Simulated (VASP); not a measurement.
# Rb2MnF5 (a cell with a defect) in VASP: notebook

Runs on Rb2MnF5 (a cell with a defect). Level: PBEsol+U. Tasks: electric field gradients, relaxation of the atoms.

Program: VASP 6.6.1. These are calculated values, not measurements. Logs are shortened: lines on timing, memory, paths and dates and some standing lists are left out, and cuts for length are marked.

### 1 The cell of the first run

The cell holds a defect, 48 atoms: a = 8.513 Å, b = 8.513 Å, c = 12.534 Å, α = 90.00°, β = 90.00°, γ = 90.00°.

### 2 Electric field gradients, PBEsol+U, collinear spin, ferromagnetic start

Input file INCAR:

```
PREC     = Accurate       # precision mode
ENCUT    = 520            # plane-wave cutoff, eV
EDIFF    = 1E-8           # SCF threshold, eV
ISMEAR   = -1             # smearing method
SIGMA    = 0.01           # smearing width, eV
LREAL    = Auto         
LASPH    = T              # aspherical terms in the spheres
NELM     = 150            # most SCF steps
ALGO     = Normal         # electronic algorithm
ISIF     = 2              # what is computed and relaxed
LWAVE    = F              # write WAVECAR
LCHARG   = F              # write CHGCAR
ISPIN    = 2              # spin polarisation
MAGMOM   = 0 0 0 0 0 0 0 0 0 0 0 0 4 4 4 4 4 3 0 0 0 0 0 0 0 0 0 0 0 0 0 0 0 0 0 0 0 0 0 0 0 0 0 0 0 0 0 0 # initial moments
LORBIT   = 11             # projections on sites
NUPDOWN  = 23.0           # fixed moment
LMAXMIX  = 4              # l up to which the mixer works
LDAU     = T              # DFT+U
LDAUTYPE = 2            
LDAUL    = -1 2 -1        # shell
LDAUU    = 0 7 0          # U, eV
LDAUJ    = 0 0 0        
LDAUPRINT= 1            
GGA      = PS             # functional
LEFG     = T            
NELECT   = 395.0        
NBANDS   = 232            # bands
NCORE    = 4
```

Input file KPOINTS:

```
regular mesh
0
Gamma
  1 1 1
```

Input file POSCAR:

```
Rb2MnF5
1.0
    6.0194888600      6.0194888600      0.0000000000
   -6.0194888600      6.0194888600      0.0000000000
    0.0000000000      0.0000000000     12.5338712700
Rb Mn F
12 6 30
Direct
    0.2484580000      0.2480670000      0.1667240000
    0.7515010000      0.7514060000      0.1665640000
    0.2481750000      0.7511600000      0.1665990000
    0.7517200000      0.2483240000      0.1667710000
    0.2432590000      0.2438300000      0.4970840000
    0.7564500000      0.7558030000      0.4973040000
    0.2440310000      0.7564390000      0.4972730000
    0.7561240000      0.2433600000      0.4971510000
    0.2437720000      0.2435130000      0.8362620000
    0.7562510000      0.7563120000      0.8359970000
    0.2436820000      0.7562240000      0.8360910000
    0.7566080000      0.2438650000      0.8362040000
   -0.0000100000     -0.0002410000      0.0011790000
    0.4999750000      0.5000750000     -0.0017540000
   -0.0001500000     -0.0004220000      0.3322800000
    0.4999660000      0.4997830000      0.3349360000
    0.0000080000      0.0000100000      0.6667210000
    0.4998900000      0.4995320000      0.6666250000
   -0.0001220000     -0.0011120000      0.1667350000
    0.5001350000      0.5010980000      0.1666130000
    0.2812530000      0.4998140000     -0.0072730000
    0.7788880000     -0.0002150000      0.0005690000
   -0.0000310000      0.7786310000      0.0003210000
    0.5001720000      0.2813540000     -0.0071420000
    0.2211410000     -0.0002280000      0.0008990000
    0.7186720000      0.5002390000     -0.0074720000
   -0.0000100000      0.2208930000      0.0011510000
    0.4997550000      0.7187920000     -0.0076970000
   -0.0002040000      0.0004890000      0.4997590000
    0.5000350000      0.4987820000      0.5187250000
    0.2812570000      0.4998210000      0.3405160000
    0.7787360000     -0.0003400000      0.3327270000
   -0.0001860000      0.7784750000      0.3331640000
    0.4998130000      0.2810190000      0.3400160000
    0.2209800000     -0.0003890000      0.3327810000
    0.7186720000      0.4994980000      0.3406290000
   -0.0001470000      0.2207610000      0.3323690000
    0.5001030000      0.7184560000      0.3413170000
    0.0005130000      0.0004870000      0.8337250000
    0.4997770000      0.5001590000      0.8145370000
    0.2853760000      0.4994720000      0.6665350000
    0.7788260000     -0.0003830000      0.6669310000
    0.0002320000      0.7788320000      0.6667940000
    0.5000470000      0.2850210000      0.6670620000
    0.2211920000      0.0001750000      0.6665310000
    0.7144320000      0.4997270000      0.6666970000
   -0.0003170000      0.2212000000      0.6667540000
    0.4997970000      0.7140940000      0.6661720000
```

Potentials or basis: VASP PAW PBE potentials, release 64 (Rb_sv, Mn_pv, F).

On the command line:

```bash
$ cat potpaw_PBE.64/Rb_sv/POTCAR potpaw_PBE.64/Mn_pv/POTCAR potpaw_PBE.64/F/POTCAR > POTCAR
$ mpirun -np 4 vasp_std > vasp.out
```

OUTCAR:

```text
PREC = Accurate
   ENCUT = 520
   EDIFF = 1E-8
   ISMEAR = -1
   LREAL = Auto
   LASPH = T
   NELM = 150
   ISIF = 2
   ISPIN = 2
   LORBIT = 11
   NUPDOWN = 23.0
   GGA = PS
   NELECT = 395.0

 ion  position               nearest neighbor table
   1  0.248  0.248  0.167-  27 2.97  25 2.97  37 2.97  35 2.98  19 3.00  20 3.04  34 3.06  31 3.07
                            24 3.07  21 3.07  13 3.64  15 3.64  16 3.69  14 3.69   5 4.14   9 4.14
   2  0.752  0.751  0.167-  22 2.98  32 2.98  23 2.98  33 2.98  19 2.98  20 3.02  26 3.07  36 3.07
                            28 3.07  38 3.08  13 3.64  15 3.64  14 3.69  16 3.69  10 4.14   6 4.15
   3  0.248  0.751  0.167-  25 2.97  23 2.98  35 2.98  33 2.98  19 2.99  20 3.02  21 3.07  31 3.07
                            28 3.07  38 3.08  13 3.64  15 3.64  14 3.69  16 3.69  11 4.14   7 4.15
   4  0.752  0.248  0.167-  37 2.97  27 2.97  32 2.98  22 2.98  19 3.00  20 3.04  34 3.06  36 3.07
                            24 3.07  26 3.07  15 3.64  13 3.64  16 3.69  14 3.69   8 4.14  12 4.14
   5  0.243  0.244  0.497-  29 2.93  37 2.93  35 2.93  31 2.95  34 2.96  45 2.97  47 2.98  41 3.06
                            44 3.07  30 3.09  15 3.59  17 3.62  16 3.70  18 3.75   1 4.14   8 4.15
   6  0.756  0.756  0.497-  33 2.93  32 2.93  29 2.94  38 2.95  36 2.95  43 2.98  42 2.98  48 3.06
                            46 3.06  30 3.10  15 3.59  17 3.62  16 3.70  18 3.75   2 4.15   8 4.15
   7  0.244  0.756  0.497-  35 2.93  33 2.93  29 2.94  38 2.95  31 2.96  45 2.97  43 2.98  48 3.06
                            41 3.07  30 3.10  15 3.59  17 3.62  16 3.70  18 3.75   3 4.15   5 4.15
   8  0.756  0.243  0.497-  29 2.93  32 2.93  37 2.93  36 2.95  34 2.96  47 2.98  42 2.98  46 3.07
                            44 3.07  30 3.09  15 3.59  17 3.62  16 3.70  18 3.75   4 4.14   5 4.15
   9  0.244  0.244  0.836-  39 2.93  25 2.93  27 2.94  21 2.95  24 2.95  45 2.98  47 2.98  44 3.06
[... 35 lines left out ...]
  35  0.221  1.000  0.333-  15 1.88   7 2.93   5 2.93   1 2.98   3 2.98
  36  0.719  0.499  0.341-  16 1.86   8 2.95   6 2.95   4 3.07   2 3.07
  37  1.000  0.221  0.332-  15 1.88   5 2.93   8 2.93   4 2.97   1 2.97
  38  0.500  0.718  0.341-  16 1.86   7 2.95   6 2.95   2 3.08   3 3.08
  39  0.001  0.000  0.834-  17 2.09  13 2.10   9 2.93  12 2.93  11 2.93  10 2.94
  40  0.500  0.500  0.815-  18 1.85  14 2.30  11 3.09  10 3.10   9 3.10  12 3.10
  41  0.285  0.499  0.667-  18 1.83   5 3.06   9 3.07   7 3.07  11 3.07
  42  0.779  1.000  0.667-  17 1.88  10 2.97  12 2.98   6 2.98   8 2.98
  43  0.000  0.779  0.667-  17 1.88  11 2.97  10 2.97   6 2.98   7 2.98
  44  0.500  0.285  0.667-  18 1.83   9 3.06  12 3.06   8 3.07   5 3.07
  45  0.221  0.000  0.667-  17 1.88   7 2.97   5 2.97   9 2.98  11 2.98
  46  0.714  0.500  0.667-  18 1.83  12 3.06   6 3.06  10 3.07   8 3.07
  47  1.000  0.221  0.667-  17 1.88  12 2.97   8 2.98   5 2.98   9 2.98
  48  0.500  0.714  0.666-  18 1.83   7 3.06   6 3.06  11 3.07  10 3.07

  LATTYP: Found a simple tetragonal cell.
 ALAT       =     8.5128427844
 C/A-ratio  =     1.4723484960

  Lattice vectors:

 A1 = (   6.0194888600,   6.0194888600,   0.0000000000)
 A2 = (  -6.0194888600,   6.0194888600,   0.0000000000)
 A3 = (   0.0000000000,   0.0000000000,  12.5338712700)

Analysis of symmetry for initial positions (statically):
=====================================================================
 Subroutine PRICEL returns:
 Original cell was already a primitive cell.

 Routine SETGRP: Setting up the symmetry group for a
 simple tetragonal supercell.

 Subroutine GETGRP returns: Found  1 space group operations
 (whereof  1 operations were pure point group operations)
 out of a pool of 16 trial point group operations.

The static configuration has the point symmetry C_1 .

Analysis of symmetry for dynamics (positions and initial velocities):
=====================================================================
 Subroutine PRICEL returns:
 Original cell was already a primitive cell.

[... 41 lines left out ...]

 POSITION                                       TOTAL-FORCE (eV/Angst)
 -----------------------------------------------------------------------------------
      0.00235      2.98883      2.08970         0.000770      0.004638     -0.000269
      0.00057      9.04673      2.08769        -0.000689     -0.004589      0.001423
     -3.02771      6.01549      2.08813         0.004285      0.000884      0.001683
      3.03019      6.01975      2.09029        -0.004999     -0.001596     -0.001581
     -0.00344      2.93203      6.23039         0.001690      0.005273     -0.004323
      0.00389      9.10299      6.23314        -0.000501     -0.004597     -0.004330
[... 40 lines left out ...]
      4.68607      7.34909      8.35701        -0.066485      0.069344     -0.000981
     -1.28996      7.30700      8.34971        -0.058410      0.057740      0.001098
 -----------------------------------------------------------------------------------
    total drift:                               -0.004157      0.004446     -0.001959

  FREE ENERGIE OF THE ION-ELECTRON SYSTEM (eV)
  ---------------------------------------------------
  free  energy   TOTEN  =      -238.9091632043 eV

  energy  without entropy=     -238.9091632043  energy(sigma->0) =     -238.90916320

 Electric field gradients (V/A^2)
---------------------------------------------------------------------
 ion       V_xx      V_yy      V_zz      V_xy      V_xz      V_yz
---------------------------------------------------------------------
   1      36.479   -14.689   -21.790    -0.151    -0.087    -0.278
   2      37.030   -15.905   -21.125     0.207     0.066    -0.083
   3     -15.794    36.968   -21.174     0.300    -0.028     0.144
   4     -14.791    36.543   -21.751    -0.292     0.161    -0.038
   5      36.782   -12.821   -23.961     0.341    -0.038     5.536
   6      36.533   -12.270   -24.263    -0.321     0.046    -5.438
[... 40 lines left out ...]
  47      19.659    19.165   -38.824   -71.582    -0.025     0.057
  48      32.887    32.732   -65.619  -107.560     0.478    -0.484
---------------------------------------------------------------------

 Electric field gradients after diagonalization (V/A^2)
 (convention: |V_zz| > |V_xx| > |V_yy|)
----------------------------------------------------------------------
 ion       V_xx      V_yy      V_zz     asymmetry (V_yy - V_xx)/ V_zz
----------------------------------------------------------------------
   1     -21.801   -14.679    36.479       0.195
   2     -21.126   -15.905    37.030       0.141
   3     -21.174   -15.796    36.970       0.145
   4     -21.755   -14.789    36.544       0.191
   5     -26.245   -10.540    36.784       0.427
   6     -26.361   -10.174    36.535       0.443
[... 40 lines left out ...]
  47     -52.171   -38.824    90.995       0.147
  48     -74.751   -65.621   140.372       0.065
----------------------------------------------------------------------

           NMR quadrupolar parameters

 Cq : quadrupolar parameter    Cq=e*Q*V_zz/h
 eta: asymmetry parameters     (V_yy - V_xx)/ V_zz
 Q  : nuclear electric quadrupole moment in mb (millibarn)
----------------------------------------------------------------------
 ion       Cq(MHz)       eta       Q (mb)
----------------------------------------------------------------------
   1       0.088       0.195       1.000
   2       0.090       0.141       1.000
   3       0.089       0.145       1.000
   4       0.088       0.191       1.000
   5       0.089       0.427       1.000
   6       0.088       0.443       1.000
[... 40 lines left out ...]
  47       0.220       0.147       1.000
  48       0.339       0.065       1.000
----------------------------------------------------------------------

 total charge

# of ion       s       p       d       tot
------------------------------------------
    1        1.932   5.357   0.016   7.306
    2        1.932   5.357   0.016   7.306
    3        1.932   5.357   0.016   7.306
    4        1.932   5.357   0.016   7.306
    5        1.933   5.358   0.018   7.309
    6        1.933   5.358   0.018   7.309
[... 40 lines left out ...]
   47        1.734   4.341   0.000   6.076
   48        1.739   4.324   0.000   6.064
--------------------------------------------------
tot         77.023 232.728  28.718 338.469

 magnetization (x)

# of ion       s       p       d       tot
------------------------------------------
    1        0.000  -0.000   0.000   0.000
    2        0.000  -0.000   0.000   0.000
    3        0.000  -0.000   0.000   0.000
    4        0.000  -0.000   0.000   0.000
    5        0.000   0.000   0.000   0.000
    6        0.000   0.000   0.000   0.000
[... 40 lines left out ...]
   47        0.000  -0.022   0.000  -0.021
   48        0.000  -0.036   0.000  -0.036
--------------------------------------------------
tot          0.190  -0.242  22.596  22.544
```

It took 5.7 min on 4 MPI ranks of Intel Xeon Platinum 8375C at 2.90GHz (Ice Lake), shared host; peak memory 0.43 GiB.

Results:

- Free energy: -238.9092 eV
- Largest force: 0.215 eV/Å
- Net moment: 23.00 μB per cell
- Site moments: Rb +0.00; Mn +3.94, +3.23 (each value once); F +0.06, -0.02, -0.03, -0.04 (each value once) μB
- Largest electric field gradient by atom: Rb +36.5, +37.0, +36.8, +36.7, +36.6 (each value once); Mn -54.9, -5.6, -5.7, -53.4, +34.8 (each value once); F +62.7, +66.7, +95.0, +90.0, +62.1, +154.9, +140.4, +91.0, +140.5 (each value once) V/Å²
- Valence electrons inside the program's atomic spheres: Rb 7.31; Mn 11.37, 11.39, 11.57 (each value once); F 6.10, 6.09, 6.08, 6.06 (each value once)

Forces in eV/Å, atoms in the order of the input:
```
Rb   0.001  0.005  0.000
Rb  -0.001 -0.005  0.001
Rb   0.004  0.001  0.002
Rb  -0.005 -0.002 -0.002
Rb   0.002  0.005 -0.004
Rb  -0.001 -0.005 -0.004
Rb   0.005 -0.001 -0.005
Rb  -0.005 -0.002 -0.004
Rb   0.000  0.005  0.005
Rb  -0.001 -0.005  0.005
Rb   0.006  0.000  0.004
Rb  -0.005 -0.002  0.006
Mn   0.004  0.004  0.001
Mn  -0.005  0.003  0.038
Mn  -0.005  0.007  0.001
Mn   0.001  0.001 -0.034
Mn  -0.002  0.002  0.003
Mn   0.000  0.006  0.000
F   -0.004  0.002  0.000
F    0.007 -0.008 -0.001
F   -0.081 -0.081 -0.013
F   -0.063 -0.061  0.000
F    0.062 -0.061  0.002
F    0.081 -0.079 -0.011
F    0.061  0.062 -0.001
F    0.084  0.081 -0.010
F   -0.063  0.064 -0.001
F   -0.078  0.080 -0.008
F    0.007 -0.005 -0.008
F   -0.001 -0.001 -0.213
F   -0.082 -0.081  0.013
F   -0.062 -0.061 -0.002
F    0.062 -0.061 -0.003
F    0.079 -0.081  0.009
F    0.060  0.061 -0.001
F    0.080  0.083  0.010
F   -0.060  0.063  0.001
F   -0.080  0.080  0.006
F    0.001 -0.010  0.004
F    0.000  0.000  0.215
F   -0.060 -0.060  0.000
F   -0.069 -0.066  0.000
F    0.068 -0.068 -0.001
F    0.059 -0.061  0.001
F    0.067  0.068  0.000
F    0.058  0.058  0.001
F   -0.066  0.069 -0.001
F   -0.058  0.058  0.001
```

Electric field gradients, principal values (V/Å²):
```tsv
atom	least	middle	greatest (by size)
1 Rb	-14.679	-21.801	36.479
2 Rb	-15.905	-21.126	37.030
3 Rb	-15.796	-21.174	36.970
4 Rb	-14.789	-21.755	36.544
5 Rb	-10.540	-26.245	36.784
6 Rb	-10.174	-26.361	36.535
7 Rb	-10.039	-26.440	36.479
8 Rb	-10.669	-26.178	36.847
9 Rb	-10.524	-26.277	36.801
10 Rb	-9.872	-26.640	36.512
11 Rb	-10.210	-26.462	36.672
12 Rb	-10.185	-26.451	36.636
13 Mn	27.444	27.488	-54.931
14 Mn	2.796	2.818	-5.613
15 Mn	27.435	27.483	-54.918
16 Mn	2.814	2.848	-5.663
17 Mn	26.675	26.706	-53.381
18 Mn	-17.366	-17.391	34.758
19 F	-31.322	-31.359	62.682
20 F	-33.325	-33.373	66.697
21 F	-37.002	-57.988	94.990
22 F	-38.474	-51.541	90.016
23 F	-38.500	-51.491	89.991
24 F	-36.921	-58.043	94.963
25 F	-38.551	-51.462	90.013
26 F	-37.000	-57.994	94.994
27 F	-38.475	-51.499	89.974
28 F	-37.108	-57.941	95.050
29 F	-31.041	-31.075	62.116
30 F	-77.419	-77.455	154.874
31 F	-36.981	-58.000	94.981
32 F	-38.516	-51.525	90.041
33 F	-38.479	-51.532	90.011
34 F	-36.928	-58.030	94.959
35 F	-38.522	-51.494	90.016
36 F	-37.009	-57.989	94.997
37 F	-38.493	-51.466	89.959
38 F	-37.080	-57.958	95.038
39 F	-31.053	-31.057	62.110
40 F	-77.419	-77.447	154.866
41 F	-65.663	-74.768	140.430
42 F	-38.721	-52.275	90.996
43 F	-38.644	-52.315	90.960
44 F	-65.723	-74.784	140.506
45 F	-38.780	-52.217	90.997
46 F	-65.637	-74.753	140.390
47 F	-38.824	-52.171	90.995
48 F	-65.621	-74.751	140.372
```

Eigenvalues of the final occupation matrices:
```tsv
site	spin	trace	eigenvalues
site 13 d	1	4.33	0.41 0.97 0.97 0.98 1.01
site 13 d	2	0.44	0.04 0.04 0.05 0.10 0.21
site 14 d	1	4.33	0.43 0.97 0.97 0.98 0.99
site 14 d	2	0.45	0.04 0.04 0.06 0.09 0.23
site 15 d	1	4.33	0.41 0.97 0.97 0.98 1.01
site 15 d	2	0.44	0.04 0.04 0.05 0.10 0.21
site 16 d	1	4.33	0.43 0.97 0.97 0.98 0.99
site 16 d	2	0.45	0.04 0.04 0.06 0.09 0.23
site 17 d	1	4.33	0.41 0.97 0.97 0.98 1.01
site 17 d	2	0.44	0.04 0.04 0.05 0.10 0.21
site 18 d	1	3.98	0.51 0.52 0.98 0.98 0.99
site 18 d	2	0.79	0.07 0.07 0.08 0.26 0.30
```

Caveat: the k points lie up to 0.74 Å⁻¹ apart; the cell carries a net charge on a neutralising background, which shifts energy and pressure; the cell is charged against a uniform background, so pressure and absolute levels hang on convention; without QUAD_EFG the Cq values of the log hold for a quadrupole moment of 1 mb, not for the nuclei; the PAW data sets were made with another functional, which shifts forces and pressure a little; the total moment is fixed, so each spin has its own Fermi level; only a ferromagnetic start was run, and an antiferromagnetic order may lie lower in energy. The state reached can hang on the start; a lower one may exist.

(Part 1 of 2 ends here.)
